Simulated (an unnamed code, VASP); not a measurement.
# BiTeBr: VASP beside the unnamed code

Wanted: the spread between two codes on one cell, functional and k mesh. The cell is taken from a series of VASP runs on this material, whose earlier steps may have relaxed, scaled or displaced it; both programs get it as it stands.

Program: the unnamed code. Level of theory: plane waves, with VASP 6.6.1 beside it; relaxation of cell and atoms at PBE. Results are calculated unless marked as measured.

## 1. The starting structure

The structure is trigonal, space group P3m1 (No. 156). Conventional cell: a = 4.349 Å, b = 4.349 Å, c = 7.108 Å, α = 90.00°, β = 90.00°, γ = 120.00°. Bi has 3 Te at 3.06 Å and 3 Br at 3.12 Å nearest. Te has 3 Bi at 3.06 Å nearest. Nearest to Br lie 3 Bi at 3.12 Å. Farther neighbours and most contacts between anions are not listed.

## 2. VASP: relaxation of cell and atoms, PBE

The relaxed volume is the usual yardstick between codes: its relative difference is about their pressure difference at one cell divided by the bulk modulus.

Lines of VASP's logs that name or quote its potential files are left out.

Contents of INCAR:

```
SYSTEM = BiTeBr
PREC = Accurate
ENCUT = 450
EDIFF = 1E-06
NELM = 100
ISMEAR = 0
SIGMA = 0.03
LREAL = .FALSE.
ALGO = Normal
GGA = PE
NBANDS = 20
LORBIT = 11
LWAVE = .FALSE.
LCHARG = .FALSE.
KPAR = 16
IBRION = 2
NSW = 50
ISIF = 3
EDIFFG = -0.006
```

Contents of POSCAR:

```
BiTeBr
1.0
    4.3493682025      0.0000000000      0.0000000000
   -2.1746841013      3.7666633538      0.0000000000
    0.0000000000      0.0000000000      7.1079991901
Bi Te Br
1 1 1
Direct
    0.0000000000      0.0000000000      0.0052499384
    0.3333333333      0.6666666667      0.2501971008
    0.6666666667      0.3333333333      0.7445529608
```

Contents of KPOINTS:

```
Automatic mesh
0
Gamma
6 6 4
0 0 0
```

The projector-augmented-wave data sets are Bi_d, Te and Br (PBE family, release 64).

Run with:

```bash
$ mpirun -np 16 vasp_std
```

Numbers of over 12 decimals in the logs are rounded to 6 here.

The program printed:

```text
[banner, memory and clock lines left out]
running   16 mpi-ranks, on    1 nodes
 distrk:  each k-point on    1 cores,   16 groups
 distr:  one band on    1 cores,    1 groups

 POSCAR found type information on POSCAR BiTeBr
 POSCAR found :  3 types and       3 ions
|                                                                             |
|           W    W    AA    RRRRR   N    N  II  N    N   GGGG   !!!           |
|           W    W   A  A   R    R  NN   N  II  NN   N  G    G  !!!           |
|           W    W  A    A  R    R  N N  N  II  N N  N  G       !!!           |
|           W WW W  AAAAAA  RRRRR   N  N N  II  N  N N  G  GGG   !            |
|           WW  WW  A    A  R   R   N   NN  II  N   NN  G    G                |
|           W    W  A    A  R    R  N    N  II  N    N   GGGG   !!!           |
|                                                                             |
|     For optimal performance we recommend to set                             |
|       NCORE = 2 up to number-of-cores-per-socket                            |
|     NCORE specifies how many cores store one orbital (NPAR=cpu/NCORE).      |
|     This setting can greatly improve the performance of VASP for DFT.       |
|     The default, NCORE=1 might be grossly inefficient on modern             |
|     multi-core architectures or massively parallel machines. Do your        |
|     Unfortunately you need to use the default for GW and RPA                |
|     calculations (for HF NCORE is supported but not extensively tested      |
|     yet).                                                                   |
|                                                                             |

 LDA part: xc-table for (Slater+PW92), standard interpolation
 POSCAR, INCAR and KPOINTS ok, starting setup
 FFT: planning ... GRIDC
 FFT: planning ... GRID_SOFT
 FFT: planning ... GRID
 WAVECAR not read
 entering main loop
       N       E                     dE             d eps       ncg     rms          rms(c)
DAV:   1     0.214200514339E+03    0.21420E+03   -0.11618E+04   960   0.113E+03
DAV:   2     0.842763510542E+01   -0.20577E+03   -0.19925E+03  1120   0.297E+02
DAV:   3    -0.100099196244E+02   -0.18438E+02   -0.18275E+02  1184   0.101E+02
DAV:   4    -0.105141106283E+02   -0.50419E+00   -0.50367E+00  1116   0.202E+01
DAV:   5    -0.105341541775E+02   -0.20044E-01   -0.20043E-01  1376   0.375E+00    0.470E+00
DAV:   6    -0.101876602714E+02    0.34649E+00   -0.10895E+00  1112   0.574E+00    0.331E+00
DAV:   7    -0.101875637196E+02    0.96552E-04   -0.26911E-01  1152   0.240E+00    0.134E+00
DAV:   8    -0.101889708546E+02   -0.14071E-02   -0.18031E-02  1080   0.938E-01    0.516E-01
DAV:   9    -0.101899073352E+02   -0.93648E-03   -0.35257E-03  1120   0.438E-01    0.100E-01
DAV:  10    -0.101899706503E+02   -0.63315E-04   -0.29610E-04  1456   0.102E-01    0.666E-02
DAV:  11    -0.101900513232E+02   -0.80673E-04   -0.11996E-04  1060   0.595E-02    0.180E-02
DAV:  12    -0.101900538912E+02   -0.25680E-05   -0.60984E-06  1400   0.167E-02    0.106E-02
DAV:  13    -0.101900544262E+02   -0.53499E-06   -0.26665E-06   876   0.123E-02
   1 F= -.10190054E+02 E0= -.10190054E+02  d E =-.101901E+02
[... from here on, the cycles between the ionic steps are left out ...]
   2 F= -.10190063E+02 E0= -.10190063E+02  d E =-.879768E-05
   4 F= -.10190079E+02 E0= -.10190079E+02  d E =-.545004E-05
   5 F= -.10190088E+02 E0= -.10190088E+02  d E =-.145816E-04
   6 F= -.10190089E+02 E0= -.10190089E+02  d E =-.153319E-04
   7 F= -.10190095E+02 E0= -.10190095E+02  d E =-.637832E-05
   8 F= -.10190111E+02 E0= -.10190111E+02  d E =-.219077E-04
   9 F= -.10190132E+02 E0= -.10190132E+02  d E =-.434012E-04
  10 F= -.10190120E+02 E0= -.10190120E+02  d E =-.312097E-04
  11 F= -.10190134E+02 E0= -.10190134E+02  d E =-.450733E-04
  12 F= -.10190135E+02 E0= -.10190135E+02  d E =-.464229E-04
  13 F= -.10190134E+02 E0= -.10190134E+02  d E =-.452690E-04
  14 F= -.10190134E+02 E0= -.10190134E+02  d E =-.446398E-04
  15 F= -.10190151E+02 E0= -.10190151E+02  d E =-.173988E-04
 ZBRENT: can't locate minimum, use default step
 trial-energy change:   -0.000017  1 .order   -0.000017   -0.000016   -0.000019
 step:   3.7629(harm=  3.7629)  dis= 0.00494  next Energy=   -10.190216 (dE=-0.829E-04)
 bond charge predicted
       N       E                     dE             d eps       ncg     rms          rms(c)
DAV:   1    -0.101907260331E+02   -0.57450E-03   -0.43991E-02  1036   0.191E+00    0.143E-01
DAV:   2    -0.101903215557E+02    0.40448E-03   -0.21719E-03  1100   0.466E-01    0.603E-02
DAV:   3    -0.101901902419E+02    0.13131E-03   -0.37382E-04  1232   0.209E-01    0.219E-02
DAV:   4    -0.101901830102E+02    0.72316E-05   -0.33401E-05  1484   0.490E-02    0.136E-02
DAV:   5    -0.101901812128E+02    0.17975E-05   -0.25811E-06   896   0.140E-02    0.518E-03
DAV:   6    -0.101901809245E+02    0.28830E-06   -0.68576E-07   548   0.685E-03
  16 F= -.10190181E+02 E0= -.10190181E+02  d E =-.473670E-04
 curvature: -12.88 expect dE=-0.633E-04 dE for cont linesearch -0.968E-05
 trial: gam= 0.00000 g(F)=  0.603E-07 g(S)=  0.486E-05 ort = 0.757E-05 (trialstep = 0.151E+01)
 search vector abs. value=  0.492E-05
 reached required accuracy - stopping structural energy minimisation
```

Parts of OUTCAR (step 2):

```text
ion  position               nearest neighbor table
   1  0.000  0.000  0.005-   2 3.06   2 3.06   2 3.06   3 3.12   3 3.12   3 3.12
   2  0.333  0.667  0.250-   1 3.06   1 3.06   1 3.06
   3  0.667  0.333  0.745-   1 3.12   1 3.12   1 3.12

  LATTYP: Found a hexagonal cell.
 ALAT       =     4.3493682025
 C/A-ratio  =     1.6342601636

 Subroutine GETGRP returns: Found  6 space group operations
 (whereof  6 operations were pure point group operations)

The static configuration has the point symmetry C_3v.

 Found     24 irreducible k-points:

   k-points           NKPTS =     24   k-points in BZ     NKDIM =     24   number of bands    NBANDS=     20

   dimension x,y,z NGX =    30 NGY =   30 NGZ =   50
   dimension x,y,z NGXF=    60 NGYF=   60 NGZF=  100

   ENCUT  =  450.0 eV  33.07 Ry    5.75 a.u.   7.52  7.52 12.29*2*pi/ulx,y,z

   NELECT =      28.0000    total number of electrons

 k-points in reciprocal lattice and weights: Automatic mesh
   0.00000000  0.00000000  0.00000000       0.007
   0.16666667  0.00000000  0.00000000       0.042
   0.33333333  0.00000000  0.00000000       0.042
   0.50000000  0.00000000  0.00000000       0.021
   0.16666667  0.16666667  0.00000000       0.042
   0.33333333  0.16666667  0.00000000       0.083
   0.33333333  0.33333333  0.00000000       0.014
   0.00000000  0.00000000  0.25000000       0.014
   0.16666667  0.00000000  0.25000000       0.042
[...]
0.33333333  0.16666667  0.50000000       0.083
   0.33333333  0.33333333  0.50000000       0.014

 average (electrostatic) potential at core
       1-108.2984       2 -91.0779       3 -62.3640

 E-fermi :   2.4700

 k-point     1 :       0.0000    0.0000    0.0000
  band No.  band energies     occupation
    ...
     10       0.7489      2.00000
     11       0.7489      2.00000
     12       1.7761      2.00000
     13       1.9492      2.00000
     14       1.9492      2.00000
     15       3.9809      0.00000
     16       4.8420      0.00000
     17       4.8420      0.00000
     18       8.5543      0.00000
     19       9.7649      0.00000
    ...

 k-point     2 :       0.1667    0.0000    0.0000
  band No.  band energies     occupation
    ...
     10       0.4122      2.00000
     11       0.4930      2.00000
     12       1.5346      2.00000
     13       1.8195      2.00000
     14       2.1743      2.00000
     15       4.3157      0.00000
     16       5.1203      0.00000
     17       5.1542      0.00000
     18       8.6792      0.00000
     19       9.5325      0.00000
    ...

 k-point     3 :       0.3333    0.0000    0.0000
  band No.  band energies     occupation
    ...
     10      -0.2211      2.00000
     11       0.0625      2.00000
     12       1.1647      2.00000
     13       1.6163      2.00000
     14       1.8922      2.00000
     15       4.4664      0.00000
     16       5.5121      0.00000
     17       5.9952      0.00000
     18       7.8687      0.00000
     19      10.0301      0.00000
    ...

  Total        0.0097970      0.0097970      0.0104925     -0.0000000      0.0000000     -0.0000000
  in kB        0.1340512      0.1340512      0.1435670     -0.0000000      0.0000000     -0.0000000
  external PRESSURE =       0.1372231 kB  Pullay stress =       0.0000000 kB

  energy-cutoff  :      450.00
  volume of cell :      117.09
      direct lattice vectors                 reciprocal lattice vectors
     4.347415487  0.000000000 -0.000000000     0.230021723  0.132803104  0.000000000
    -2.173707743  3.764972252 -0.000000000    -0.000000000  0.265606207  0.000000000
    -0.000000000 -0.000000000  7.153858349     0.000000000  0.000000000  0.139784708

 POSITION                                       TOTAL-FORCE (eV/Angst)
 -----------------------------------------------------------------------------------
     -0.00000     -0.00000      0.03729         0.000000      0.000000     -0.000637
     -0.00000      2.50998      1.77925         0.000000      0.000000     -0.000248
      2.17371      1.25499      5.33733        -0.000000     -0.000000      0.000885
 -----------------------------------------------------------------------------------
    total drift:                                0.000000     -0.000000     -0.000325

  FREE ENERGIE OF THE ION-ELECTRON SYSTEM (eV)
  ---------------------------------------------------
  free  energy   TOTEN  =       -10.1901809245 eV

  energy  without entropy=      -10.1901809245  energy(sigma->0) =      -10.19018092

 reached required accuracy - stopping structural energy minimisation

 total charge
# of ion       s       p       d       tot
------------------------------------------
    1        1.622   1.045   9.948  12.615
    2        1.396   1.932   0.019   3.346
    3        1.618   3.204   0.010   4.833
--------------------------------------------------
tot          4.637   6.181   9.977  20.795

[... 3 further parts left out ...]
```

CONTCAR:

```
BiTeBr
   1.00000000000000
     4.3474154865905064    0.0000000000000258   -0.0000000000000000
    -2.1737077433452079    3.7649722522159603   -0.0000000000000000
    -0.0000000000000001   -0.0000000000000002    7.1538583490428849
  Bi              Te              Br
     1     1     1
Direct
     0.0000000000000000    0.0000000000000000    0.0052119199934973
     0.3333333332999970    0.6666666667000030    0.2487113999737712
     0.6666666667000030    0.3333333332999970    0.7460766800327314
```

The run keeps the 6 symmetry operations of its start, so it cannot find a distortion of lower symmetry.

[end of part 1 of 2]

[Lines on the potential files, build, host, timing and source positions are cut from VASP's logs without a mark.]

[Logs are printed without paths, hosts, clocks, repeated set-up lines and the standing remarks that a program may print on its own settings, such as how far it seeks lower states.]

[Hosts, paths, dates, database ids (printed as entryN), source tags and the programs' standing remarks are cut or masked in the printed files.]
